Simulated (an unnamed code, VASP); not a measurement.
# Cross-check of Mg3Sb2 between VASP and the unnamed code

Wanted: the spread between two codes on one cell, functional and k mesh. The cell is taken from a series of runs on this material, whose earlier steps may have relaxed, scaled, displaced or heated it; both programs get it as it stands.

Main program and level: unnamed code; plane waves, with VASP 6.6.1 beside it; PBE.

**1. Starting point**

It takes space group P-3m1 (No. 164, trigonal). Conventional cell: a = 4.594 Å, b = 4.594 Å, c = 7.274 Å, α = 90.00°, β = 90.00°, γ = 120.00°. Nearest to Mg lie 4 Sb at 2.85 to 2.96 Å. Mg has 6 Sb at 3.12 Å nearest. Nearest to Sb lie 7 Mg at 2.85 to 3.12 Å. Farther neighbours are not listed.

**2. The unnamed code: relaxation of cell and atoms, PBE**

The unnamed code runs on its PAW soft_1 files.

The relaxed volume is the usual yardstick between codes: in a stiff, nearly cubic crystal its relative difference is about their pressure difference at one cell divided by the bulk modulus.

Contents of input.yaml:

```yaml
crystal:
  lattice:
    - [4.5941355871, 0.0, 0.0]
    - [-2.2970677935, 3.9786381268, 0.0]
    - [0.0, 0.0, 7.2736021921]
  atoms:
    - { symbol: Mg, position: [0.3333333333, 0.6666666667, 0.6319872917] }
    - { symbol: Mg, position: [0.6666666667, 0.3333333333, 0.3680127083] }
    - { symbol: Mg, position: [0.0, 0.0, 0.0] }
    - { symbol: Sb, position: [0.3333333333, 0.6666666667, 0.2256187785] }
    - { symbol: Sb, position: [0.6666666667, 0.3333333333, 0.7743812215] }
kpoints:
  mp_grid: { grid: [10, 10, 6] }
hamiltonian:
  xc: pbe
  pseudopotentials: { kind: paw, paw: { folder: soft_1 } }
scf:
  occupations: { method: gaussian, width: 0.01 }
  lower_state_search: "off"
output:
  forces: true
  stress: true
  eigenvalues: true
relax:
  adjacent_minimum: "off"
  f_tol: 0.001
  max_steps: 60
  cell: { stress_tol: 0.01 }
```

Started as:

```bash
dft run input.yaml --threads 8 --pin off --max-ram 16384MiB --backend cpu --events-out ev --progress --plain --runs-dir out
```

Numbers of over 12 decimals in the logs are rounded to 6 here.

The log of the run:

```text
Engine: dft, aarch64-unknown-linux-gnu
Pseudopotentials: kind: paw
Pseudopotential: Mg, paw, valence charge 10, recommended cutoff 420 eV (normal), soft_1/Mg.paw
Pseudopotential: Sb, paw, valence charge 15, recommended cutoff 420 eV (normal), soft_1/Sb.paw
Functional definition: PBE
  parameter kappa = 0.804
  parameter beta = 0.066725
  exchange = pbe_x(kappa = kappa, mu = beta*pi^2/3)
  correlation = pbe_c(beta = beta)
Crystal: 5 atoms, lattice volume = 132.950 Å³
Basis set: ecut = 420 eV, 2647 PW (Γ), exchange–correlation on 64×64×100 points (8 copies of the dense FFT grid, shifted against one another)
Bands: 36, of which v1, the nominal top of the filled ones, is band 30 counted from 1 (29 counted from 0)
Symmetry: 12 space group operations
Space group: P-3m1 (ITA 164), of the structure as read, at distance tolerance 5.1e-5 Å
k-points: 72 of 600
Non-local potential: Mg, projectors of the file, l = 0: 3, l = 1: 2, l = 2: 1
Non-local potential: Sb, projectors of the file, l = 0: 2, l = 1: 2, l = 2: 2, l = 3: 1
PAW form: soft (Blöchl's): semilocal exchange-correlation on the pseudo side does not see the compensation charge
PAW one-centre angular grid: Mg, 110 points (default); XC on 64 Gauss nodes
PAW one-centre angular grid: Sb, 590 points (default); XC on 64 Gauss nodes
Initial density: superposition of atomic densities (chi_scale 0.1, normalization cell, long waves kept (reshape's long-wave potential 0.06 eV rms))
Initial wavefunctions: pseudopotential atomic-orbital guess
Functional: x = pbe(κ = 0.804, μ = 0.219515), c = pbe(β = 0.066725)
SCF iter   1: F=—  HF=-18742.562618 eV  |F-HF|=—  |Δ(HF+E_count)|=         —  Δρ=2.86e-2  dr2=1.27e0  ethr=3.10e-3  ⟨swp⟩=8.1  Hψ=12316  notcnv=0
preconditioner: auto → Resta (q_TF=auto, 2.389 Å⁻¹)  ε∞=4.3  [insulator: Δε(μ)=0.013 eV  Ē_g=7.061 eV  σ=0.010 eV  W_gap=0.56  n_scr=34 (ndim 8)  ℏωp=12.9 eV  f_vac=0.005  D(μ)=0.53/eV (n_scr^D=0)  ε∞_Penn≈4.3]
SCF iter   2: F=—  HF=-18742.389256 eV  |F-HF|=—  |Δ(HF+E_count)|=   1.73e-1  Δρ=1.45e-2  dr2=2.38e-1  ethr=2.11e-3  ⟨swp⟩=4.0  Hψ=5369  notcnv=0  defer=104
SCF iter   3: F=—  HF=-18742.436493 eV  |F-HF|=—  |Δ(HF+E_count)|=   4.72e-2  Δρ=4.74e-3  dr2=3.19e-2  ethr=3.97e-4  ⟨swp⟩=2.5  Hψ=3494  notcnv=0  defer=104
SCF iter   4: F=—  HF=-18742.444851 eV  |F-HF|=—  |Δ(HF+E_count)|=   8.36e-3  Δρ=6.81e-4  dr2=8.08e-4  ethr=5.32e-5  ⟨swp⟩=2.1  Hψ=3401  notcnv=0  defer=104
SCF iter   5: F=—  HF=-18742.445408 eV  |F-HF|=—  |Δ(HF+E_count)|=   5.57e-4  Δρ=1.86e-4  dr2=7.98e-5  ethr=1.35e-6  ⟨swp⟩=2.9  Hψ=4814  notcnv=0  defer=104
SCF iter   6: F=—  HF=-18742.445451 eV  |F-HF|=—  |Δ(HF+E_count)|=   4.32e-5  Δρ=7.11e-5  dr2=1.24e-5  ethr=1.33e-7  ⟨swp⟩=2.0  Hψ=4818  notcnv=0  defer=104
SCF iter   7: F=—  HF=-18742.445466 eV  |F-HF|=—  |Δ(HF+E_count)|=   1.55e-5  Δρ=1.89e-5  dr2=8.72e-7  ethr=2.07e-8  ⟨swp⟩=2.0  Hψ=4576  notcnv=0  defer=104
SCF iter   8: F=-18742.445467 eV  HF=-18742.445467 eV  |F-HF|=1.96e-8  |Δ(HF+E_count)|=   1.07e-6  Δρ=3.80e-6  dr2=2.36e-8  ethr=1.67e-10  ⟨swp⟩=11.7  Hψ=12800  notcnv=0
SCF 1 converged in 8 iterations: F = -18742.445467 eV  dr2 = 2.36e-8
  greatest PAW one-centre occupation: 1.000 electrons in one spin orbital (limit 2), on the Mg atom at site 1 (counted from 0), in its partial waves of l = 0
relax step   1: F+E_penalty+E_count = -18742.44546740 eV  Δ(F+E_penalty+E_count) = +0.000e0 eV  max|allowed force component| = 3.983e-3 eV/Å  Δτ_max = 0.0000 Å  P = +0.020 GPa  Ω = 132.950 Å³  (8 SCF iters, dr2 threshold 1.00e-7 eV, accepted)
[...]
relax step   2: F+E_penalty+E_count = -18742.44547655 eV  Δ(F+E_penalty+E_count) = -9.150e-6 eV  max|allowed force component| = 1.844e-3 eV/Å  Δτ_max = 0.0013 Å  P = -0.003 GPa  Ω = 133.041 Å³  energy of the carried Pulay correction = -5.142e-6 eV  (5 SCF iters, dr2 threshold 1.53e-9 eV, accepted)
[...]
relax step   3: F+E_penalty+E_count = -18742.44547812 eV  Δ(F+E_penalty+E_count) = -1.570e-6 eV  max|allowed force component| = 4.765e-4 eV/Å  Δτ_max = 0.0004 Å  P = -0.001 GPa  Ω = 133.027 Å³  energy of the carried Pulay correction = -4.330e-6 eV  (5 SCF iters, dr2 threshold 2.13e-10 eV, accepted)
[...]
relax step   4: F+E_penalty+E_count = -18742.44548126 eV  Δ(F+E_penalty+E_count) = -3.145e-6 eV  max|allowed force component| = 4.758e-4 eV/Å  Δτ_max = 0.0000 Å  P = -0.001 GPa  Ω = 133.027 Å³  stress off target by 1.70e-3 GPa  SCF on the basis re-selected at this cell (its energy is not comparable with the rows above)  (7 SCF iters)
basis re-selected at this cell: Δ(F+E_penalty+E_count) = -3.145e-6 eV, ΔP = +0.000 GPa vs the last step (what re-selecting the basis moved, of the pressure what is left beyond the Pulay correction that the steps carried, after the strain that the cell walked since its last selection, with what the two solves' SCF thresholds leave and, on support functions, any second-order correction that the steps lacked; it is no m [...]
SCF converged after 7 iterations
Free energy (F): -18742.445481 eV
Harris-Foulkes:  -18742.445481 eV  (|F-HF|=0.00e0)
Internal energy: -18742.445481 eV  (E = F + TS)
E sigma→0 (E₀):  -18742.445481 eV
Fermi energy:    7.296019 eV
--- Per-component energies (eV) ---
  E_band       = -1434.886837
  E_kinetic    = 537.250684
  E_local      = -8599.112018  (includes V_loc(G=0)·N_el)
  E_nonlocal   = 1368.620415
  E_hartree    = 3200.038438
  E_xc         = -275.356601
  E_vxc        = -282.106160  (∫ρ·V_xc dr)
  E_paw        = -9998.504337  (= ΣΔE_a)
  E_vpaw       = -859.616426  (= ΣTr[D̂ρ^β])
  E_aug_tail   = -0.000194  (compensation charges beyond the density's cutoff)
  E_ewald      = -4975.381868
  E_smearing   = -0.000000  (= −TS)
  E_closure    = 0.000000  (closes the sum)
  Σ components = -18742.445481   (vs F -18742.445481, Δ=0.00e0)
--- Forces (eV/Å), atoms counted from 1 ---
  atom   1  Mg     0.00000000    -0.00000000    -0.00014710
  atom   2  Mg    -0.00000000     0.00000000     0.00014710
  atom   3  Mg     0.00000000     0.00000000     0.00000000
  atom   4  Sb    -0.00000000     0.00000000     0.00047585
  atom   5  Sb    -0.00000000    -0.00000000    -0.00047585
  max |Σ_I F_I| component: 6.94e-18 eV/Å
--- Stress (GPa, compression-positive) ---
       -0.001703      -0.000000       0.000000
       -0.000000      -0.001703       0.000000
        0.000000       0.000000       0.000689
  P = ⅓ Tr σ = -0.0009 GPa (-0.009 kbar)
--- Band table (eV; the first three rows and the last of 72) ---
  k-point 0: bands = [... 26 lower, 6.1693, 6.8574, 6.8574, 7.2427, 8.2624, 8.4411, 10.2984, 10.2984, ... 2 higher]
  k-point 1: bands = [... 26 lower, 6.2119, 6.4651, 6.8103, 6.8103, 8.5112, 8.8344, 10.1648, 10.1648, ... 2 higher]
  k-point 2: bands = [... 26 lower, 6.3309, 6.3309, 6.6808, 6.6808, 8.7253, 9.1965, 10.0037, 10.0037, ... 2 higher]
  k-point 71: bands = [... 26 lower, 3.5084, 4.0896, 6.2158, 6.2559, 8.9335, 9.0251, 9.8600, 9.8963, ... 2 higher]
--- Relaxed structure (3 steps of the walk, 3 accepted, 1 SCFs on fresh bases) ---
  F+E_penalty+E_count = -18742.44548126 eV   max|allowed force component| = 4.758e-4 eV/Å   (the final SCF, on the basis selected at the relaxed cell)
  cell:  # Å, volume = 133.0269 Å³
    - [4.595568, -2.8876418133525e-11, 0]
    - [-2.297784, 3.979878, 0]
    - [0, 0, 7.273283]
  atoms:
    - { symbol: Mg, position: [0.333333, 0.666667, 0.632187] }
    - { symbol: Mg, position: [0.666667, 0.333333, 0.367813] }
    - { symbol: Mg, position: [0, 0, 0] }
    - { symbol: Sb, position: [0.333333, 0.666667, 0.225741] }
    - { symbol: Sb, position: [0.666667, 0.333333, 0.774259] }
```

The job ended after 8.5 s (8 threads of Arm Neoverse V2, shared host; peak memory 0.69 GiB).

**3. VASP: relaxation of cell and atoms, PBE**

The same cell, functional, mesh and smearing now go to VASP, with its own data sets.

Lines of VASP's logs that name or quote its potential files are left out.

Contents of INCAR:

```
PREC = Accurate
ENCUT = 600
EDIFF = 1E-6
ISMEAR = 0
SIGMA = 0.01
LREAL = F
LASPH = T
NELM = 100
ALGO = Normal
ISIF = 3
LWAVE = F
LCHARG = F
GGA = PE
IBRION = 2
NSW = 80
EDIFFG = -0.001
```

Contents of POSCAR:

```
Mg3Sb2
1.0
    4.5941355871      0.0000000000      0.0000000000
   -2.2970677935      3.9786381268      0.0000000000
    0.0000000000      0.0000000000      7.2736021921
Mg Sb
3 2
Direct
    0.3333333333      0.6666666667      0.6319872917
    0.6666666667      0.3333333333      0.3680127083
    0.0000000000      0.0000000000      0.0000000000
    0.3333333333      0.6666666667      0.2256187785
    0.6666666667      0.3333333333      0.7743812215
```

Contents of KPOINTS:

```
Automatic mesh
0
Gamma
  10 10 6
```

PAW data sets: Mg and Sb (PBE family, release 64).

Started as:

```bash
mpirun -np 1 vasp_std > vasp.out
```

The log of the run:

```text
[banner, memory and clock lines left out]
POSCAR found type information on POSCAR MgSb
 POSCAR found :  2 types and       5 ions
 LDA part: xc-table for (Slater+PW92), standard interpolation
 POSCAR, INCAR and KPOINTS ok, starting setup
 FFT: planning ... GRIDC
 FFT: planning ... GRID_SOFT
 FFT: planning ... GRID
 WAVECAR not read
 entering main loop
N       E                     dE             d eps       ncg     rms          rms(c)
DAV:   1     0.545530960256E+02    0.54553E+02   -0.56337E+03  1728   0.113E+03
DAV:   2    -0.103044264020E+02   -0.64858E+02   -0.59860E+02  2068   0.146E+02
DAV:   3    -0.151324766614E+02   -0.48281E+01   -0.45774E+01  2272   0.408E+01
DAV:   4    -0.152369979071E+02   -0.10452E+00   -0.10437E+00  2032   0.621E+00
DAV:   5    -0.152384614086E+02   -0.14635E-02   -0.14632E-02  2148   0.950E-01    0.435E+00
DAV:   6    -0.147492067990E+02    0.48925E+00   -0.68597E-01  1924   0.383E+00    0.267E+00
DAV:   7    -0.146487045225E+02    0.10050E+00   -0.46060E-01  2088   0.326E+00    0.102E+00
DAV:   8    -0.146478230926E+02    0.88143E-03   -0.21845E-02  1900   0.932E-01    0.481E-02
DAV:   9    -0.146478139364E+02    0.91562E-05   -0.61321E-04  2124   0.186E-01    0.291E-02
DAV:  10    -0.146478703454E+02   -0.56409E-04   -0.98414E-05  1904   0.650E-02    0.958E-03
DAV:  11    -0.146478815476E+02   -0.11202E-04   -0.18835E-05  1960   0.274E-02    0.676E-03
DAV:  12    -0.146478823206E+02   -0.77301E-06   -0.40440E-06  2068   0.114E-02
   1 F= -.14647882E+02 E0= -.14647882E+02  d E =-.146479E+02
[...]
2 F= -.14647915E+02 E0= -.14647915E+02  d E =-.324715E-04
[...]
3 F= -.14647914E+02 E0= -.14647914E+02  d E =-.315294E-04
[...]
4 F= -.14647916E+02 E0= -.14647916E+02  d E =-.187659E-05
[...]
5 F= -.14647917E+02 E0= -.14647917E+02  d E =-.357054E-05
       N       E                     dE             d eps       ncg     rms          rms(c)
DAV:   1    -0.146479180574E+02   -0.32922E-06   -0.13645E-05  1984   0.195E-02    0.313E-03
DAV:   2    -0.146479175245E+02    0.53287E-06   -0.96273E-07   924   0.580E-03
   6 F= -.14647918E+02 E0= -.14647918E+02  d E =-.103991E-06
[... lines that VASP prints between these steps are left out, but for these:]
 ZBRENT: can't locate minimum, use default step
 reached required accuracy - stopping structural energy minimisation
```

From OUTCAR (step 3):

```text
 ion  position               nearest neighbor table
   1  0.333  0.667  0.632-   5 2.85   5 2.85   5 2.85   4 2.96   2 3.27   2 3.27   2 3.27
   2  0.667  0.333  0.368-   4 2.85   4 2.85   4 2.85   5 2.96   1 3.27   1 3.27   1 3.27
   3  0.000  0.000  0.000-   4 3.12   5 3.12   4 3.12   5 3.12   5 3.12   4 3.12
   4  0.333  0.667  0.226-   2 2.85   2 2.85   2 2.85   1 2.96   3 3.12   3 3.12   3 3.12
   5  0.667  0.333  0.774-   1 2.85   1 2.85   1 2.85   2 2.96   3 3.12   3 3.12   3 3.12

----------------------------------------------------------------------------------------

  volume of cell :     132.9498

  direct lattice vectors                    reciprocal lattice vectors
     4.594135587  0.000000000  0.000000000     0.217668804  0.125671143  0.000000000
    -2.297067794  3.978638127  0.000000000     0.000000000  0.251342286  0.000000000
     0.000000000  0.000000000  7.273602192     0.000000000  0.000000000  0.137483461

 Following reciprocal coordinates:
            Coordinates               Weight
  0.000000  0.000000  0.000000      1.000000
  0.100000 -0.000000  0.000000      6.000000
  0.200000 -0.000000  0.000000      6.000000
  0.300000 -0.000000  0.000000      6.000000
  0.400000  0.000000  0.000000      6.000000
  0.500000 -0.000000  0.000000      3.000000
  0.100000  0.100000  0.000000      6.000000
  0.200000  0.100000  0.000000     12.000000
  0.300000  0.100000  0.000000     12.000000
  0.400000  0.100000  0.000000     12.000000
  0.200000  0.200000  0.000000      6.000000
  0.300000  0.200000  0.000000     12.000000
  0.400000  0.200000  0.000000      6.000000
  0.300000  0.300000  0.000000      6.000000
  0.000000  0.000000  0.166667      2.000000
  0.100000 -0.000000  0.166667      6.000000
  0.000000  0.100000  0.166667      6.000000
[...]
10       6.3193      0.00000
     11       6.9413      0.00000
     12       7.6725      0.00000

 k-point    10 :       0.4000    0.1000    0.0000
  band No.  band energies     occupation
      1      -4.8326      2.00000
      2      -4.3817      2.00000
      3      -0.1653      2.00000
      4       0.7142      2.00000
      5       1.0789      2.00000
      6       1.7246      2.00000
      7       2.3261      2.00000
      8       3.0810      2.00000
      9       5.1416      0.00000
     10       6.0804      0.00000
     11       6.8446      0.00000
     12       7.7063      0.00000

 k-point    11 :       0.2000    0.2000    0.0000
  band No.  band energies     occupation
      1      -5.1647      2.00000
      2      -4.3658      2.00000
      3       0.4149      2.00000
      4       0.7607      2.00000
      5       0.7882      2.00000
      6       2.0199      2.00000
      7       2.8502      2.00000
      8       3.1376      2.00000
      9       5.5832      0.00000
     10       7.0936      0.00000
     11       7.0945      0.00000
     12       7.8527      0.00000

 k-point    12 :       0.3000    0.2000    0.0000
  band No.  band energies     occupation
      1      -4.8609      2.00000
      2      -4.3542      2.00000
      3       0.1308      2.00000
      4       0.6782      2.00000
      5       1.0007      2.00000
      6       1.4422      2.00000
      7       2.4764      2.00000
      8       2.5546      2.00000
      9       5.1092      0.00000
     10       6.8472      0.00000
     11       7.8127      0.00000
     12       8.1939      0.00000

 [... further k-points ...]

------------------------ aborting loop because EDIFF is reached ----------------------------------------

  FORCE on cell =-STRESS in cart. coord.  units (eV):
  Direction    XX          YY          ZZ          XY          YZ          ZX
  --------------------------------------------------------------------------------------
  augment   -33.38763   -33.38763   -32.96237    -0.00000    -0.00000     0.00000
  -------------------------------------------------------------------------------------
  Total       -0.0001567     -0.0001567     -0.0017281     -0.0000000      0.0000000      0.0000000
  in kB       -0.0018864     -0.0018864     -0.0208068     -0.0000000      0.0000000      0.0000000
  external PRESSURE =      -0.0081932 kB  Pullay stress =       0.0000000 kB

 VOLUME and BASIS-vectors are now :
 -----------------------------------------------------------------------------
  energy-cutoff  :      600.00
  volume of cell :      133.07
      direct lattice vectors                 reciprocal lattice vectors
     4.595800910  0.000000000  0.000000000     0.217589930  0.125625605 -0.000000000
    -2.297900455  3.980080339 -0.000000000    -0.000000000  0.251251210  0.000000000
     0.000000000 -0.000000000  7.274995536    -0.000000000 -0.000000000  0.137457129

 POSITION                                       TOTAL-FORCE (eV/Angst)
 -----------------------------------------------------------------------------------
     -0.00000      2.65339      4.59754        -0.000000     -0.000000     -0.000407
      2.29790      1.32669      2.67745         0.000000      0.000000      0.000407
      0.00000      0.00000      0.00000         0.000000     -0.000000     -0.000000
     -0.00000      2.65339      1.63989        -0.000000      0.000000     -0.000046
      2.29790      1.32669      5.63511         0.000000     -0.000000      0.000046
 -----------------------------------------------------------------------------------
    total drift:                               -0.000000      0.000000     -0.000000

  FREE ENERGIE OF THE ION-ELECTRON SYSTEM (eV)
  ---------------------------------------------------
  free  energy   TOTEN  =       -14.6479175245 eV

  energy  without entropy=      -14.6479175245  energy(sigma->0) =      -14.64791752

 reached required accuracy - stopping structural energy minimisation

[... 12 further parts left out ...]
```

CONTCAR:

```
Mg3Sb2
   1.00000000000000
     4.5958009098683812    0.0000000000000209    0.0000000000000000
    -2.2979004548841542    3.9800803386228440   -0.0000000000000000
     0.0000000000000001   -0.0000000000000000    7.2749955363583236
  Mg              Sb
     3     2
Direct
     0.3333333332999970    0.6666666667000030    0.6319651998450260
     0.6666666667000030    0.3333333332999970    0.3680348001549740
     0.0000000000000000    0.0000000000000000    0.0000000000000000
     0.3333333332999970    0.6666666667000030    0.2254145583199203
     0.6666666667000030    0.3333333332999970    0.7745854416800797
```

**4. Comparison**

Known differences besides the potentials themselves: the data sets hold 60 valence electrons in the unnamed code (on its PAW soft_1 files) and 16 in VASP; the cutoff is 420 eV in the unnamed code and 600 eV in VASP; the unnamed code adds a Pulay correction to the stress that steers its cell, VASP none. Total energies have different zeros and are not compared.

The two programs side by side:

| quantity | unnamed code | VASP | difference |
| --- | --- | --- | --- |
| volume (Å³) | 133.03 | 133.07 | -0.03 % |
| edge a after relaxation, in the typed setting (Å) | 4.596 | 4.596 | +0.00 % |
| edge c after relaxation, in the typed setting (Å) | 7.273 | 7.275 | -0.02 % |

**5. Summary of results**

- difference in volume (relaxation of cell and atoms, PBE): -0.034 %

In words: The difference in volume is -0.034 % (relaxation of cell and atoms, PBE), within the 1.2 % picked in this series as the mark of a large difference, as far as the stopping tolerances let one tell. The data sets hold unlike numbers of valence electrons (60 in the unnamed code and 16 in VASP), so part of the differences may come from the potentials. Such differences can come from data sets, numerical settings and the points named under the comparisons, not from the functional's error against experiment.

[Lines on the potential files, build, host, timing and source positions are cut from VASP's logs without a mark.]

[Logs are printed without paths, hosts, clocks, repeated set-up lines and the standing remarks that a program may print on its own settings, such as how far it seeks lower states.]

[Hosts, paths, dates, database ids (printed as entryN), source tags and the programs' standing remarks are cut or masked in the printed files.]

[VASP runs that did not converge can be left out without a line of their own.]
